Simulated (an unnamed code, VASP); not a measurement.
# B2O3 in two plane-wave programs, part 2 of 2

One calculation is typed for both programs; each brings its own data sets. How far apart do they land? The structure shown comes from an earlier run, which isn't shown and may have moved the atoms alone.

VASP 6.6.1 and the unnamed code.

So far: Set-up; the unnamed code: elastic constants, LDA.

**3. VASP: elastic constants, LDA**

Level of this step: LDA; plane waves and PAW (B, O) (VASP).

The same cell, functional (in two slightly different forms), mesh and smearing now go to VASP, with its own data sets.

Lines of VASP's logs that name or quote its potential files are left out.

The input, INCAR:

```
SYSTEM = B2O3
PREC = Accurate
ENCUT = 600
EDIFF = 1E-08
NELM = 120
ISMEAR = 0
SIGMA = 0.02
LREAL = .FALSE.
ALGO = Normal
GGA = CA
NBANDS = 34
LORBIT = 11
LWAVE = .FALSE.
LCHARG = .FALSE.
ISIF = 3
IBRION = 6
NFREE = 2
POTIM = 0.015
NSW = 1
LASPH = .TRUE.
GGA_COMPAT = .FALSE.
EFERMI = MIDGAP
KPAR = 2
```

The input, POSCAR:

```
B2O3
1.0
    3.8841159428     -2.2886882425      0.0000000000
    3.8841159428      2.2886882425      0.0000000000
    0.0000000000      0.0000000000      4.0975429485
B O
4 6
Direct
    0.3246599663      0.0057276757      0.4323309893
    0.6753400337      0.9942723243      0.9323309893
    0.0057276757      0.3246599663      0.9323309893
    0.9942723243      0.6753400337      0.4323309893
    0.2460891955      0.7539108045      0.5007703972
    0.7539108045      0.2460891955      0.0007703972
    0.6606031535      0.9215071489      0.5809828171
    0.3393968465      0.0784928511      0.0809828171
    0.9215071489      0.6606031535      0.0809828171
    0.0784928511      0.3393968465      0.5809828171
```

The input, KPOINTS:

```
Automatic mesh
0
Gamma
6 6 6
0 0 0
```

PAW data sets: B and O (LDA family, release 64).

The run is started by

```console
$ mpirun -np 2 vasp_std
```

Numbers of over 12 decimals in the logs are rounded to 6 here.

Output:

```text
[banner, memory and clock lines left out]
running    2 mpi-ranks, on    1 nodes
 distrk:  each k-point on    1 cores,    2 groups
 distr:  one band on    1 cores,    1 groups

 POSCAR found type information on POSCAR B O
 POSCAR found :  2 types and      10 ions
 LDA part: xc-table for (Slater(with rela. corr.)+CA(PZ))
 , standard interpolation
 POSCAR, INCAR and KPOINTS ok, starting setup
 FFT: planning ... GRIDC
 FFT: planning ... GRID_SOFT
 FFT: planning ... GRID
 WAVECAR not read
 entering main loop
       N       E                     dE             d eps       ncg     rms          rms(c)
DAV:   1     0.262397537941E+03    0.26240E+03   -0.29573E+04  3536   0.155E+03
DAV:   2    -0.819297166240E+02   -0.34433E+03   -0.33346E+03  4488   0.351E+02
DAV:   3    -0.952299673906E+02   -0.13300E+02   -0.13247E+02  4576   0.678E+01
DAV:   4    -0.953547415637E+02   -0.12477E+00   -0.12464E+00  4472   0.712E+00
DAV:   5    -0.953563013214E+02   -0.15598E-02   -0.15593E-02  4528   0.794E-01    0.158E+01
DAV:   6    -0.895670394528E+02    0.57893E+01   -0.18479E+01  4240   0.252E+01    0.551E+00
DAV:   7    -0.893417469981E+02    0.22529E+00   -0.87239E-01  4542   0.532E+00    0.330E+00
DAV:   8    -0.892445950622E+02    0.97152E-01   -0.23982E-01  4438   0.303E+00    0.629E-01
DAV:   9    -0.892366309944E+02    0.79641E-02   -0.20087E-02  4350   0.108E+00    0.245E-01
DAV:  10    -0.892360951899E+02    0.53580E-03   -0.10713E-02  4422   0.637E-01    0.115E-01
DAV:  11    -0.892359682872E+02    0.12690E-03   -0.15576E-03  4256   0.285E-01    0.193E-02
DAV:  12    -0.892359653260E+02    0.29612E-05   -0.10791E-04  4464   0.806E-02    0.783E-03
DAV:  13    -0.892359666671E+02   -0.13411E-05   -0.10342E-05  4390   0.213E-02    0.731E-03
DAV:  14    -0.892359658837E+02    0.78341E-06   -0.25867E-06  4384   0.133E-02    0.127E-03
DAV:  15    -0.892359658866E+02   -0.29104E-08   -0.55718E-07  4426   0.460E-03    0.670E-04
DAV:  16    -0.892359658819E+02    0.46884E-08   -0.15486E-08  2704   0.105E-03
   1 F= -.89235966E+02 E0= -.89235966E+02  d E =0.000000E+00
[... from here on, the cycles between the ionic steps are left out ...]
   2 F= -.89199756E+02 E0= -.89199756E+02  d E =0.000000E+00
   3 F= -.89189243E+02 E0= -.89189243E+02  d E =0.000000E+00
  22 F= -.89234439E+02 E0= -.89234439E+02  d E =0.000000E+00
  23 F= -.89234476E+02 E0= -.89234476E+02  d E =0.000000E+00
  24 F= -.89234776E+02 E0= -.89234776E+02  d E =0.000000E+00
  25 F= -.89234658E+02 E0= -.89234658E+02  d E =0.000000E+00
  26 F= -.89233613E+02 E0= -.89233613E+02  d E =0.000000E+00
  27 F= -.89233593E+02 E0= -.89233593E+02  d E =0.000000E+00
  28 F= -.89232467E+02 E0= -.89232467E+02  d E =0.000000E+00
  29 F= -.89232407E+02 E0= -.89232407E+02  d E =0.000000E+00
  30 F= -.89231949E+02 E0= -.89231949E+02  d E =0.000000E+00
 Finite differences progress:
  Degree of freedom:  15/ 15
  Displacement:        1/  2
  Total:              29/ 30
 bond charge predicted
       N       E                     dE             d eps       ncg     rms          rms(c)
DAV:   1    -0.892319122169E+02    0.37080E-04   -0.34983E+00  7870   0.111E+01    0.366E-01
DAV:   2    -0.892333947406E+02   -0.14825E-02   -0.46299E-02  9848   0.132E+00    0.215E-01
DAV:   3    -0.892323023595E+02    0.10924E-02   -0.24459E-03  9624   0.395E-01    0.580E-02
DAV:   4    -0.892323298404E+02   -0.27481E-04   -0.57871E-04  9608   0.138E-01    0.270E-02
DAV:   5    -0.892323275980E+02    0.22424E-05   -0.15728E-05  9680   0.312E-02    0.821E-03
DAV:   6    -0.892323270967E+02    0.50137E-06   -0.19283E-06 10136   0.117E-02    0.359E-03
DAV:   7    -0.892323270367E+02    0.59959E-07   -0.45470E-07  9744   0.496E-03    0.720E-04
DAV:   8    -0.892323270347E+02    0.20182E-08   -0.62464E-08  9344   0.185E-03
  31 F= -.89232327E+02 E0= -.89232327E+02  d E =0.000000E+00
 Finite differences progress:
  Degree of freedom:  15/ 15
  Displacement:        2/  2
  Total:              30/ 30
```

OUTCAR, selected parts (step 3):

```text
ion  position               nearest neighbor table
   1  0.325  0.006  0.432-   5 1.37   8 1.49  10 1.50   7 1.50
   2  0.675  0.994  0.932-   6 1.37   7 1.49   9 1.50   8 1.50
   3  0.006  0.325  0.932-   6 1.37  10 1.49   8 1.50   9 1.50
   4  0.994  0.675  0.432-   5 1.37   9 1.49   7 1.50  10 1.50
   5  0.246  0.754  0.501-   1 1.37   4 1.37
   6  0.754  0.246  0.001-   2 1.37   3 1.37
   7  0.661  0.922  0.581-   2 1.49   4 1.50   1 1.50
   8  0.339  0.078  0.081-   1 1.49   3 1.50   2 1.50
   9  0.922  0.661  0.081-   4 1.49   2 1.50   3 1.50
  10  0.078  0.339  0.581-   3 1.49   1 1.50   4 1.50

  LATTYP: Found a base centered orthorhombic cell.
 ALAT       =     4.5773764850
 B/A-ratio  =     1.6970926274
 C/A-ratio  =     0.8951728052

 Subroutine GETGRP returns: Found  4 space group operations
 (whereof  2 operations were pure point group operations)

The static configuration has the point symmetry C_1h.
 The point group associated with its full space group is C_2v.

 Found     52 irreducible k-points:

   k-points           NKPTS =     52   k-points in BZ     NKDIM =     52   number of bands    NBANDS=     34

   dimension x,y,z NGX =    36 NGY =   36 NGZ =   36
   dimension x,y,z NGXF=    72 NGYF=   72 NGZF=   72

   ENCUT  =  600.0 eV  44.10 Ry    6.64 a.u.   9.00  9.00  8.18*2*pi/ulx,y,z

   NELECT =      48.0000    total number of electrons

 k-points in reciprocal lattice and weights: Automatic mesh
   0.00000000  0.00000000  0.00000000       0.005
   0.16666667  0.00000000  0.00000000       0.019
   0.33333333  0.00000000  0.00000000       0.019
   0.50000000  0.00000000  0.00000000       0.009
   0.16666667  0.16666667  0.00000000       0.009
   0.33333333  0.16666667  0.00000000       0.019
   0.50000000  0.16666667  0.00000000       0.019
  -0.33333333  0.16666667  0.00000000       0.019
  -0.16666667  0.16666667  0.00000000       0.009
[...]
-0.33333333  0.33333333  0.50000000       0.009
   0.50000000  0.50000000  0.50000000       0.005

 average (electrostatic) potential at core
       1 -34.4455       2 -34.4813       3 -34.4587       4 -34.4469       5 -71.3931
       6 -71.4128       7 -73.0598       8 -73.0638       9 -73.0634      10 -73.0627

 E-fermi :   7.2317

 k-point     1 :       0.0000    0.0000    0.0000
  band No.  band energies     occupation
    ...
     20       1.4204      2.00000
     21       1.4535      2.00000
     22       2.2681      2.00000
     23       2.5833      2.00000
     24       2.6592      2.00000
     25      11.5230      0.00000
     26      11.9449      0.00000
     27      12.4296      0.00000
     28      13.4545      0.00000
     29      13.6305      0.00000
    ...

 k-point     2 :       0.1667    0.0000    0.0000
  band No.  band energies     occupation
    ...
     20       1.3085      2.00000
     21       1.3747      2.00000
     22       2.2854      2.00000
     23       2.3929      2.00000
     24       2.6889      2.00000
[...]
6.484968  0.729937  3.820266    -0.237845   -0.166772   -0.106672
      1.283264  0.729937  3.820266    -0.237845    0.166772    0.106672
      6.484968 -0.729937  1.771495    -0.237845    0.166772   -0.106672
      3.884116  1.162245  2.051928     0.535199   -0.000000   -0.000000
      3.884116 -1.162245  0.003157     0.535199   -0.000000    0.000000
      6.145100  0.597128  2.380602    -0.072072    0.074034   -0.018536
      1.623132 -0.597128  0.331831    -0.072072    0.074034    0.018536
      6.145100 -0.597128  0.331831    -0.072072   -0.074034   -0.018536
      1.623132  0.597128  2.380602    -0.072072   -0.074034    0.018536

   2 f  =   38.103672 THz   239.412429 2PiTHz 1271.001672 cm-1   157.584052 meV
             X         Y         Z           dx          dy          dz
      1.283264 -0.729937  1.771495    -0.279794   -0.002081    0.106994
      6.484968  0.729937  3.820266     0.279794    0.002081    0.106994
      1.283264  0.729937  3.820266     0.279794   -0.002081   -0.106994
      6.484968 -0.729937  1.771495    -0.279794    0.002081   -0.106994
      3.884116  1.162245  2.051928     0.546607    0.000000   -0.000000
      3.884116 -1.162245  0.003157    -0.546607   -0.000000    0.000000
      6.145100  0.597128  2.380602    -0.049907    0.091220    0.007882
      1.623132 -0.597128  0.331831     0.049907   -0.091220    0.007882
      6.145100 -0.597128  0.331831     0.049907    0.091220   -0.007882
      1.623132  0.597128  2.380602    -0.049907   -0.091220   -0.007882

   3 f  =   35.856451 THz   225.292729 2PiTHz 1196.042480 cm-1   148.290301 meV
             X         Y         Z           dx          dy          dz
      1.283264 -0.729937  1.771495     0.462817    0.092090   -0.108249
      6.484968  0.729937  3.820266    -0.462817   -0.092090   -0.108249
      1.283264  0.729937  3.820266     0.462817   -0.092090   -0.108249
      6.484968 -0.729937  1.771495    -0.462817    0.092090   -0.108249
      3.884116  1.162245  2.051928    -0.000000   -0.100604    0.074136
      3.884116 -1.162245  0.003157     0.000000    0.100604    0.074136
      6.145100  0.597128  2.380602     0.066481   -0.026057    0.051912
      1.623132 -0.597128  0.331831    -0.066481    0.026057    0.051912
      6.145100 -0.597128  0.331831     0.066481    0.026057    0.051912
      1.623132  0.597128  2.380602    -0.066481   -0.026057    0.051912

   4 f  =   33.700380 THz   211.745735 2PiTHz 1124.123692 cm-1   139.373512 meV
             X         Y         Z           dx          dy          dz
      1.283264 -0.729937  1.771495    -0.403309   -0.113581    0.219728
      6.484968  0.729937  3.820266    -0.403309   -0.113581   -0.219728
      1.283264  0.729937  3.820266     0.403309   -0.113581   -0.219728
      6.484968 -0.729937  1.771495     0.403309   -0.113581    0.219728
      3.884116  1.162245  2.051928    -0.000000    0.116626   -0.086112
      3.884116 -1.162245  0.003157     0.000000    0.116626    0.086112
      6.145100  0.597128  2.380602     0.064639    0.035069    0.101217
      1.623132 -0.597128  0.331831     0.064639    0.035069   -0.101217
      6.145100 -0.597128  0.331831    -0.064639    0.035069   -0.101217
      1.623132  0.597128  2.380602    -0.064639    0.035069    0.101217

   5 f  =   31.774149 THz   199.642866 2PiTHz 1059.871525 cm-1   131.407262 meV
             X         Y         Z           dx          dy          dz
      1.283264 -0.729937  1.771495    -0.196513   -0.032501   -0.435870
      6.484968  0.729937  3.820266    -0.196513   -0.032501    0.435870
      1.283264  0.729937  3.820266     0.196513   -0.032501    0.435870
      6.484968 -0.729937  1.771495     0.196513   -0.032501   -0.435870
      3.884116  1.162245  2.051928     0.000000    0.036074    0.096892
      3.884116 -1.162245  0.003157     0.000000    0.036074   -0.096892
      6.145100  0.597128  2.380602     0.054529    0.008694    0.109315
      1.623132 -0.597128  0.331831     0.054529    0.008694   -0.109315
      6.145100 -0.597128  0.331831    -0.054529    0.008694   -0.109315
      1.623132  0.597128  2.380602    -0.054529    0.008694    0.109315

   6 f  =   30.196213 THz   189.728404 2PiTHz 1007.237261 cm-1   124.881448 meV
             X         Y         Z           dx          dy          dz
      1.283264 -0.729937  1.771495    -0.203905    0.302939   -0.136690
      6.484968  0.729937  3.820266    -0.203905    0.302939    0.136690
      1.283264  0.729937  3.820266    -0.203905   -0.302939   -0.136690
      6.484968 -0.729937  1.771495    -0.203905   -0.302939    0.136690
      3.884116  1.162245  2.051928     0.154113    0.000000   -0.000000
      3.884116 -1.162245  0.003157     0.154113   -0.000000    0.000000
      6.145100  0.597128  2.380602     0.090584   -0.265841   -0.084937
      1.623132 -0.597128  0.331831     0.090584   -0.265841    0.084937
      6.145100 -0.597128  0.331831     0.090584    0.265841   -0.084937
      1.623132  0.597128  2.380602     0.090584    0.265841    0.084937

   7 f  =   29.151890 THz   183.166725 2PiTHz  972.402371 cm-1   120.562474 meV
             X         Y         Z           dx          dy          dz
      1.283264 -0.729937  1.771495     0.091356    0.309467    0.192700
      6.484968  0.729937  3.820266    -0.091356   -0.309467    0.192700
      1.283264  0.729937  3.820266    -0.091356    0.309467   -0.192700
      6.484968 -0.729937  1.771495     0.091356   -0.309467   -0.192700
      3.884116  1.162245  2.051928    -0.087543   -0.000000   -0.000000
      3.884116 -1.162245  0.003157     0.087543    0.000000   -0.000000
      6.145100  0.597128  2.380602    -0.114882    0.272159   -0.132855
      1.623132 -0.597128  0.331831     0.114882   -0.272159   -0.132855
      6.145100 -0.597128  0.331831     0.114882    0.272159    0.132855
      1.623132  0.597128  2.380602    -0.114882   -0.272159    0.132855

   8 f  =   27.715944 THz   174.144412 2PiTHz  924.504376 cm-1   114.623882 meV
             X         Y         Z           dx          dy          dz
      1.283264 -0.729937  1.771495     0.137564    0.037953    0.070922
      6.484968  0.729937  3.820266     0.137564    0.037953   -0.070922
      1.283264  0.729937  3.820266    -0.137564    0.037953   -0.070922
      6.484968 -0.729937  1.771495    -0.137564    0.037953    0.070922
      3.884116  1.162245  2.051928     0.000000   -0.053142    0.108444
      3.884116 -1.162245  0.003157    -0.000000   -0.053142   -0.108444
      6.145100  0.597128  2.380602     0.090555   -0.004579    0.457266
      1.623132 -0.597128  0.331831     0.090555   -0.004579   -0.457266
      6.145100 -0.597128  0.331831    -0.090555   -0.004579   -0.457266
      1.623132  0.597128  2.380602    -0.090555   -0.004579    0.457266

   9 f  =   27.008256 THz   169.697876 2PiTHz  900.898440 cm-1   111.697121 meV
             X         Y         Z           dx          dy          dz
      1.283264 -0.729937  1.771495     0.129350   -0.003488    0.354298
      6.484968  0.729937  3.820266    -0.129350    0.003488    0.354298
      1.283264  0.729937  3.820266     0.129350    0.003488    0.354298
      6.484968 -0.729937  1.771495    -0.129350   -0.003488    0.354298
      3.884116  1.162245  2.051928     0.000000   -0.068124    0.006085
      3.884116 -1.162245  0.003157     0.000000    0.068124    0.006085
      6.145100  0.597128  2.380602    -0.135400    0.021781   -0.294250
      1.623132 -0.597128  0.331831     0.135400   -0.021781   -0.294250
      6.145100 -0.597128  0.331831    -0.135400   -0.021781   -0.294250
      1.623132  0.597128  2.380602     0.135400    0.021781   -0.294250
    [... 271 further lines ...]
      6.145100 -0.597128  0.331831    -0.000057    0.339068    0.000044
      1.623132  0.597128  2.380602    -0.000057    0.339068   -0.000044

 ELASTIC MODULI CONTR FROM IONIC RELAXATION (kBar)
 Direction    XX          YY          ZZ          XY          YZ          ZX
 --------------------------------------------------------------------------------
 XX       -3372.7902  -1157.9929   -499.5448     -0.0000     -0.0000     -0.0000
 YY       -1157.9929  -2176.3607   -678.2837      0.0000     -0.0000     -0.0000
 ZZ        -499.5448   -678.2837  -1141.2852      0.0000      0.0000     -0.0000
 XY          -0.0000      0.0000      0.0000   -687.6055      0.0000      0.0000
 YZ          -0.0000     -0.0000      0.0000      0.0000   -158.7608     -0.0000
 ZX          -0.0000     -0.0000     -0.0000      0.0000     -0.0000   -304.0848
 --------------------------------------------------------------------------------

 TOTAL ELASTIC MODULI (kBar)
 Direction    XX          YY          ZZ          XY          YZ          ZX
 --------------------------------------------------------------------------------
 XX        4727.3088    361.9571    440.3169     -0.0000     -0.0000     -0.0000
 YY         361.9571   3151.3577    333.4405      0.0000     -0.0000     -0.0000
 ZZ         440.3169    333.4405   5110.4052      0.0000      0.0000     -0.0000
 XY          -0.0000      0.0000      0.0000   1407.5226      0.0000      0.0000
 YZ          -0.0000     -0.0000      0.0000      0.0000   1892.3536     -0.0000
 ZX          -0.0000     -0.0000     -0.0000      0.0000     -0.0000   1283.8848
 --------------------------------------------------------------------------------

 total charge
# of ion       s       p       d       tot
------------------------------------------
    1        0.668   1.385   0.000   2.053
    2        0.668   1.385   0.000   2.053
    3        0.668   1.385   0.000   2.053
    4        0.668   1.385   0.000   2.053
    5        1.536   3.740   0.000   5.276
    6        1.536   3.740   0.000   5.276
    7        1.529   3.724   0.000   5.253
    8        1.529   3.724   0.000   5.253
    9        1.529   3.724   0.000   5.253
   10        1.529   3.724   0.000   5.253
--------------------------------------------------
tot         11.861  27.917   0.000  39.778
```

CONTCAR:

```
B2O3
   1.00000000000000
     3.8841159427999998   -2.2886882425000001    0.0000000000000000
     3.8841159427999998    2.2886882425000001    0.0000000000000000
     0.0000000000000000    0.0000000000000000    4.0975429485000001
  B               O
     4     6
Direct
     0.3246599662999969    0.0057276757000011    0.4323309892999987
     0.6753400337000031    0.9942723242999989    0.9323309892999987
     0.0057276757000011    0.3246599662999969    0.9323309892999987
     0.9942723242999989    0.6753400337000031    0.4323309892999987
     0.2460891954999980    0.7539108045000020    0.5007703972000002
     0.7539108045000020    0.2460891954999980    0.0007703972000002
     0.6606031534999987    0.9215071488999983    0.5773220867090012
     0.3393968465000015    0.0784928511000018    0.0809828171000007
     0.9215071488999982    0.6606031534999985    0.0809828171000007
     0.0784928511000018    0.3393968465000015    0.5809828171000007
```

The last energy, forces, stress and levels in OUTCAR belong to the last displaced cell, not to the cell of POSCAR.

Levels, forces or a CONTCAR printed for this step are those of its last displaced cell, not of the structure at rest.

**4. Differences**

Known differences besides the potentials themselves: the two LDA forms differ slightly; the cutoff is 420 eV in the unnamed code and 600 eV in VASP; VASP's log shows a relativistic correction to its local exchange, the unnamed code's none; VASP takes each elastic constant from one size of strain, the unnamed code from those that its log lists. Total energies have different zeros and are not compared.

Compared:

```csv
quantity,unnamed code,VASP,difference
C11 (GPa),474.6,472.7,+0.39 %
C22 (GPa),317.1,315.1,+0.63 %
C33 (GPa),511.9,511.0,+0.17 %
C12 (GPa),36.8,36.2,+1.78 %
C13 (GPa),45.3,44.0,+2.99 %
C23 (GPa),35.5,33.3,+6.34 %
C44 (GPa),188.1,189.2,-0.61 %
C55 (GPa),129.4,128.4,+0.76 %
C66 (GPa),142.2,140.8,+1.04 %
```

**5. Results**

```json
{
 "difference in C23 (elastic constants, LDA)": "6.3 %"
}
```

What this shows: The difference in C23 is 6.3 % (elastic constants, LDA), beyond the 5 % picked in this series as the mark of a large difference. Such differences can come from data sets, numerical settings and the points named under the comparisons, not from the functional's error against experiment.

[Lines on the potential files, build, host, timing and source positions are cut from VASP's logs without a mark.]

[Logs are printed without paths, hosts, clocks, repeated set-up lines and the standing remarks that a program may print on its own settings, such as how far it seeks lower states.]

[Hosts, paths, dates, database ids (printed as entryN), source tags and the programs' standing remarks are cut or masked in the printed files.]

[VASP runs that did not converge can be left out without a line of their own.]
